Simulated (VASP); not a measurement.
# B16P15 (a cell with a defect) in VASP: a series of runs

Runs on B16P15 (a cell with a defect). Level: PBE. Tasks: single point.

Program: VASP 6.6.1. These are calculated values, not measurements. Logs are shortened: lines on timing, memory, paths and dates and some standing lists are left out, and cuts for length are marked.

**1. The cell of the first run**

The cell holds a defect, 31 atoms: a = 7.878 Å, b = 7.878 Å, c = 7.878 Å, α = 109.47°, β = 109.47°, γ = 109.47°.

**2. Single point, PBE**

INCAR

```
SYSTEM = B16P15
ALGO = Normal
EDIFF = 1E-6
ENCUT = 420
GGA = PE
GGA_COMPAT = .False.
ISIF = 2
ISMEAR = -1
LASPH = .True.
LCHARG = .False.
LREAL = Auto
LWAVE = .False.
NBANDS = 82
NELECT = 120.0
NELM = 120
PREC = Accurate
SIGMA = 0.01
```

KPOINTS

```
Automatic mesh
0
Gamma
  1 1 1
  0.25 0.25 0.25
```

POSCAR

```
B16P15
1.0
   -4.5480984036      4.5480984036     -4.5480984036
    4.5480984036      4.5480984036      4.5480984036
    4.5480984036     -4.5480984036     -4.5480984036
B P
16 15
Direct
    0.0000000000      0.0000000000      0.0000000000
    0.0000000000      0.2500000000      0.7500000000
    0.0000000000      0.5000000000      0.5000000000
    0.0000000000      0.7500000000      0.2500000000
    0.2500000000      0.0000000000      0.7500000000
    0.2500000000      0.2500000000      0.5000000000
    0.2500000000      0.5000000000      0.2500000000
    0.2500000000      0.7500000000      0.0000000000
    0.5000000000      0.0000000000      0.5000000000
    0.5000000000      0.2500000000      0.2500000000
    0.5000000000      0.5000000000      0.0000000000
    0.5000000000      0.7500000000      0.7500000000
    0.7500000000      0.0000000000      0.2500000000
    0.7500000000      0.2500000000      0.0000000000
    0.7500000000      0.5000000000      0.7500000000
    0.7500000000      0.7500000000      0.5000000000
    0.0000000000      0.0000000000      0.7500000000
    0.0000000000      0.2500000000      0.5000000000
    0.0000000000      0.5000000000      0.2500000000
    0.0000000000      0.7500000000      0.0000000000
    0.2500000000      0.0000000000      0.5000000000
    0.2500000000      0.2500000000      0.2500000000
    0.2500000000      0.5000000000      0.0000000000
    0.2500000000      0.7500000000      0.7500000000
    0.5000000000      0.0000000000      0.2500000000
    0.5000000000      0.2500000000      0.0000000000
    0.5000000000      0.7500000000      0.5000000000
    0.7500000000      0.0000000000      0.0000000000
    0.7500000000      0.2500000000      0.7500000000
    0.7500000000      0.5000000000      0.5000000000
    0.7500000000      0.7500000000      0.2500000000
```

Potentials or basis: VASP PAW PBE potentials, release 64 (B, P).

Run with:

```
$ cat potpaw_PBE.64/B/POTCAR potpaw_PBE.64/P/POTCAR > POTCAR
$ mpirun -np 1 vasp_std > vasp.out
```

OUTCAR:

```text
SYSTEM = B16P15
   EDIFF = 1E-6
   ENCUT = 420
   GGA = PE
   ISIF = 2
   ISMEAR = -1
   LASPH = .True.
   LREAL = Auto
   NELECT = 120.0
   NELM = 120
   PREC = Accurate

 ion  position               nearest neighbor table
   1  0.000  0.000  0.000-  17 1.97  20 1.97  22 1.97  28 1.97
   2  0.000  0.250  0.750-  17 1.97  18 1.97  23 1.97  29 1.97
   3  0.000  0.500  0.500-  18 1.97  19 1.97  24 1.97  30 1.97
   4  0.000  0.750  0.250-  19 1.97  20 1.97  21 1.97  31 1.97
   5  0.250  0.000  0.750-  17 1.97  21 1.97  24 1.97  26 1.97
   6  0.250  0.250  0.500-  18 1.97  21 1.97  22 1.97
   7  0.250  0.500  0.250-  19 1.97  22 1.97  23 1.97  27 1.97
   8  0.250  0.750  0.000-  20 1.97  23 1.97  24 1.97  25 1.97
   9  0.500  0.000  0.500-  21 1.97  25 1.97  27 1.97  29 1.97
  10  0.500  0.250  0.250-  22 1.97  25 1.97  26 1.97  30 1.97
  11  0.500  0.500  0.000-  23 1.97  26 1.97  31 1.97
  12  0.500  0.750  0.750-  24 1.97  27 1.97  28 1.97
  13  0.750  0.000  0.250-  18 1.97  25 1.97  28 1.97  31 1.97
  14  0.750  0.250  0.000-  19 1.97  26 1.97  28 1.97  29 1.97
  15  0.750  0.500  0.750-  20 1.97  29 1.97  30 1.97
  16  0.750  0.750  0.500-  17 1.97  27 1.97  30 1.97  31 1.97
  17  0.000  0.000  0.750-   1 1.97   2 1.97   5 1.97  16 1.97
  18  0.000  0.250  0.500-   2 1.97   3 1.97   6 1.97  13 1.97
  19  0.000  0.500  0.250-   3 1.97   4 1.97   7 1.97  14 1.97
  20  0.000  0.750  0.000-   1 1.97   4 1.97   8 1.97  15 1.97
  21  0.250  0.000  0.500-   4 1.97   5 1.97   6 1.97   9 1.97
[... 8 lines left out ...]
  30  0.750  0.500  0.500-   3 1.97  10 1.97  15 1.97  16 1.97
  31  0.750  0.750  0.250-   4 1.97  11 1.97  13 1.97  16 1.97

  LATTYP: Found a body centered cubic cell.
 ALAT       =     9.0961968072

  Lattice vectors:

 A1 = (  -4.5480984036,   4.5480984036,  -4.5480984036)
 A2 = (   4.5480984036,   4.5480984036,   4.5480984036)
 A3 = (   4.5480984036,  -4.5480984036,  -4.5480984036)

Analysis of symmetry for initial positions (statically):
=====================================================================
 Subroutine PRICEL returns:
 Original cell was already a primitive cell.

 Routine SETGRP: Setting up the symmetry group for a
 body centered cubic supercell.

 Subroutine GETGRP returns: Found 24 space group operations
 (whereof  2 operations were pure point group operations)
 out of a pool of 48 trial point group operations.

The static configuration has the point symmetry C_1h.
 The point group associated with its full space group is T_d .

Analysis of symmetry for dynamics (positions and initial velocities):
=====================================================================
 Subroutine PRICEL returns:
 Original cell was already a primitive cell.

 Routine SETGRP: Setting up the symmetry group for a
 body centered cubic supercell.

 Subroutine GETGRP returns: Found 24 space group operations
 (whereof  2 operations were pure point group operations)
 out of a pool of 48 trial point group operations.

The dynamic configuration has the point symmetry C_1h.
 The point group associated with its full space group is T_d .

 Subroutine INISYM returns: Found 24 space group operations
 (whereof  2 operations are pure point group operations),
 and found     1 'primitive' translations

----------------------------------------------------------------------------------------

                                     Primitive cell

  volume of cell :     376.3133

  direct lattice vectors                    reciprocal lattice vectors
    -4.548098404  4.548098404 -4.548098404     0.000000000  0.109936056 -0.109936056
     4.548098404  4.548098404  4.548098404     0.109936056  0.109936056  0.000000000
     4.548098404 -4.548098404 -4.548098404     0.109936056  0.000000000 -0.109936056

  length of vectors
     7.877537513  7.877537513  7.877537513     0.155473061  0.155473061  0.155473061

  position of ions in fractional coordinates (direct lattice)
     0.000000000  0.000000000  0.000000000
     0.000000000  0.250000000  0.750000000
     0.000000000  0.500000000  0.500000000
     0.000000000  0.750000000  0.250000000
     0.250000000  0.000000000  0.750000000
     0.250000000  0.250000000  0.500000000
[... 23 lines left out ...]
     0.750000000  0.500000000  0.500000000
     0.750000000  0.750000000  0.250000000

  ion indices of the primitive-cell ions
   primitive index   ion index
                 1           1
                 2           2
                 3           3
                 4           4
                 5           5
                 6           6
[... 23 lines left out ...]
                30          30
                31          31

----------------------------------------------------------------------------------------

 KPOINTS: Automatic mesh

Automatic generation of k-mesh.
 Grid dimensions read from file:
 generate k-points for:    1    1    1

 Generating k-lattice:

  Cartesian coordinates                     Fractional coordinates (reciprocal lattice)
     0.000000000  0.109936056 -0.109936056     1.000000000  0.000000000  0.000000000
     0.109936056  0.109936056  0.000000000     0.000000000  1.000000000  0.000000000
     0.109936056  0.000000000 -0.109936056     0.000000000  0.000000000  1.000000000

  Length of vectors
     0.155473061  0.155473061  0.155473061

  Shift w.r.t. Gamma in fractional coordinates (k-lattice)
     0.250000000  0.250000000  0.250000000

 Subroutine IBZKPT returns following result:
 ===========================================

 Found      1 irreducible k-points:

 Following reciprocal coordinates:
            Coordinates               Weight
  0.250000  0.250000  0.250000      2.000000
   k-points           NKPTS =      1   k-points in BZ     NKDIM =      1   number of bands    NBANDS=     82
   number of dos      NEDOS =    301   number of ions     NIONS =     31
   total plane-waves  NPLWV = 157464
   dimension x,y,z NGX =    54 NGY =   54 NGZ =   54
   dimension x,y,z NGXF=   108 NGYF=  108 NGZF=  108
   ions per type =              16  15
   NGX,Y,Z   is equivalent  to a cutoff of  11.40, 11.40, 11.40 a.u.
   NGXF,Y,Z  is equivalent  to a cutoff of  22.79, 22.79, 22.79 a.u.
 SYSTEM =  B16P15
   PREC   = accura    normal or accurate (medium, high low for compatibility)
   ISTART =      0    job   : 0-new  1-cont  2-samecut
   ICHARG =      2    charge: 1-file 2-atom 10-const
   ISPIN  =      1    spin polarized calculation?
   LNONCOLLINEAR =      F non collinear calculations
   LSORBIT =      F    spin-orbit coupling
   LASPH  =      T    aspherical Exc in radial PAW
   ENCUT  =  420.0 eV  30.87 Ry    5.56 a.u.  13.16 13.16 13.16*2*pi/ulx,y,z
   NELM   =    120;   NELMIN=  2; NELMDL= -5     # of ELM steps
   EDIFF  = 0.1E-05   stopping-criterion for ELM
   LREAL  =      T    real-space projection
   EDIFFG = 0.1E-04   stopping-criterion for IOM
   NSW    =      0    number of steps for IOM
   IBRION =     -1    ionic relax: 0-MD 1-quasi-New 2-CG
   NFREE  =      0    steps in history (QN), initial steepest desc. (CG)
   ISIF   =      2    stress and relaxation
   ISYM   =      2    0-nonsym 1-usesym 2-fastsym
   POTIM  = 0.5000    time-step for ionic-motion
   TEBEG  =    0.0;   TEEND  =   0.0 temperature during run
   PSTRESS=    0.0 pullay stress
   NELECT =     120.0000    total number of electrons
   NUPDOWN=      -1.0000    fix difference up-down
   EMIN   =  10.00;   EMAX   =-10.00  energy-range for DOS
   EFERMI =   0.00;   METHOD = LEGACY
   ISMEAR =    -1;   SIGMA  =   0.01  broadening in eV -4-tet -1-fermi 0-gaus
   EFERMI_NEDOS =   21; number of points for ismear=-14 and -15
   IALGO  =     38    algorithm
   IMIX   =      4    mixing-type and parameters
     AMIX     =   0.40;   BMIX     =  1.00
     AMIX_MAG =   1.60;   BMIX_MAG =  1.00
  volume/ion in A,a.u.               =      12.14        81.92
  Fermi-wavevector in a.u.,A,eV,Ry     =   1.118456  2.113575 17.020110  1.250943
  Thomas-Fermi vector in A             =   2.255087
   LORBIT       =      0    0 simple, 1 ext, 2 COOP (PROOUT), +10 PAW based schemes
   GGA     = PE    functional components
   LHFCALC =     F    Hartree Fock is set to
   AEXX    =    0.0000 exact exchange contribution
   IVDW    =     0    specifies the selected vdW correction
   LEPSILON=     F    determine dielectric tensor
   LRPA    =     F    only Hartree local field effects (RPA)
 non-spin polarized calculation
  energy-cutoff  :      420.00
  volume of cell :      376.31
 maximum number of plane-waves:      7416
 NGX is ok and might be reduce to    54
   NGX = 27   NGY = 27   NGZ = 27

 number of electron     119.9999987 magnetization

 Free energy of the ion-electron system (eV)
  ---------------------------------------------------
  ext. energy  EPLUGINS =         0.00000000
  ---------------------------------------------------
  free energy    TOTEN  =      -213.40315751 eV

  energy without entropy =     -213.35380552  energy(sigma->0) =     -213.37848151

 E-fermi :   5.7329     XC(G=0): -10.5913

 val. band max:        5.7223309937   @ k =   0.2500   0.2500   0.2500
 cond. band min:       8.1134780681   @ k =   0.2500   0.2500   0.2500
 fundamental gap:      2.3911470744
 Fermi energy:         5.7328978685

 k-point     1 :       0.2500    0.2500    0.2500
  band No.  band energies     occupation
      1      -7.4130      2.00000
      2      -7.4130      2.00000
      3      -7.4130      2.00000
      4      -6.9282      2.00000
      5      -4.8644      2.00000
      6      -4.8644      2.00000
[... 64 lines left out ...]
     71       9.7777      0.00000
     72       9.7777      0.00000
 [bands above 72 left out]

------------------------ aborting loop because EDIFF is reached ----------------------------------------

  FORCE on cell =-STRESS in cart. coord.  units (eV):
  Direction    XX          YY          ZZ          XY          YZ          ZX
  --------------------------------------------------------------------------------------
  -------------------------------------------------------------------------------------
  Total      -36.7763917    -36.7763917    -36.7763917      0.0000000     -0.0000000      0.0000000
  in kB     -156.5777864   -156.5777864   -156.5777864      0.0000000     -0.0000000      0.0000000
  external PRESSURE =    -156.5777864 kB  Pullay stress =       0.0000000 kB

 VOLUME and BASIS-vectors are now :
 -----------------------------------------------------------------------------
  energy-cutoff  :      420.00
  volume of cell :      376.31
      direct lattice vectors                 reciprocal lattice vectors
    -4.548098404  4.548098404 -4.548098404     0.000000000  0.109936056 -0.109936056
     4.548098404  4.548098404  4.548098404     0.109936056  0.109936056  0.000000000
     4.548098404 -4.548098404 -4.548098404     0.109936056  0.000000000 -0.109936056

 POSITION                                       TOTAL-FORCE (eV/Angst)
 -----------------------------------------------------------------------------------
      0.00000      0.00000      0.00000         0.105163     -0.102051     -0.105163
      4.54810     -2.27405     -2.27405         0.105163      0.102051      0.105163
      4.54810      0.00000      0.00000         0.105163     -0.105163     -0.102051
      4.54810      2.27405      2.27405         0.105163      0.105163      0.102051
      2.27405     -2.27405     -4.54810        -0.105163      0.102051     -0.105163
      2.27405      0.00000     -2.27405        -0.526092     -0.526092      0.526092
[... 23 lines left out ...]
      1.13702      3.41107     -3.41107         0.481432     -0.481432      0.211621
      1.13702      5.68512     -1.13702        -0.481432      0.211621      0.481432
 -----------------------------------------------------------------------------------
    total drift:                               -0.000014     -0.000014      0.000014

  FREE ENERGIE OF THE ION-ELECTRON SYSTEM (eV)
  ---------------------------------------------------
  free  energy   TOTEN  =      -213.4031575057 eV

  energy  without entropy=     -213.3538055158  energy(sigma->0) =     -213.37848151
```

Run time: 92 s. Hardware: 1 thread of Intel Xeon 8259CL, shared host; peak memory 0.38 GiB.

What came out:

```yaml
Free_energy: -213.4032 eV
Largest_force: 0.911 eV/Å
```

Forces in eV/Å, atoms in the order of the input:
```
B    0.105 -0.102 -0.105
B    0.105  0.102  0.105
B    0.105 -0.105 -0.102
B    0.105  0.105  0.102
B   -0.105  0.102 -0.105
B   -0.526 -0.526  0.526
B   -0.105  0.105 -0.102
B   -0.102 -0.105  0.105
B    0.102 -0.105 -0.105
B    0.102  0.105  0.105
B    0.526 -0.526 -0.526
B    0.526  0.526  0.526
B   -0.102  0.105 -0.105
B   -0.105 -0.105  0.102
B   -0.526  0.526 -0.526
B   -0.105 -0.102  0.105
P    0.000  0.000  0.000
P    0.212  0.481 -0.481
P    0.000  0.000  0.000
P    0.212 -0.481  0.481
P    0.481  0.481 -0.212
P    0.481  0.212 -0.481
P   -0.481  0.481  0.212
P   -0.481 -0.212 -0.481
P    0.000  0.000  0.000
P   -0.212  0.481  0.481
P   -0.212 -0.481 -0.481
P   -0.481 -0.481 -0.212
P    0.481 -0.212  0.481
P    0.481 -0.481  0.212
P   -0.481  0.212  0.481
```

Caveat: the k points lie up to 0.98 Å⁻¹ apart; the cell carries a net charge on a neutralising background, which shifts energy and pressure; the cell is charged against a uniform background, so pressure and absolute levels hang on convention.

(Part 1 of 2 ends here.)
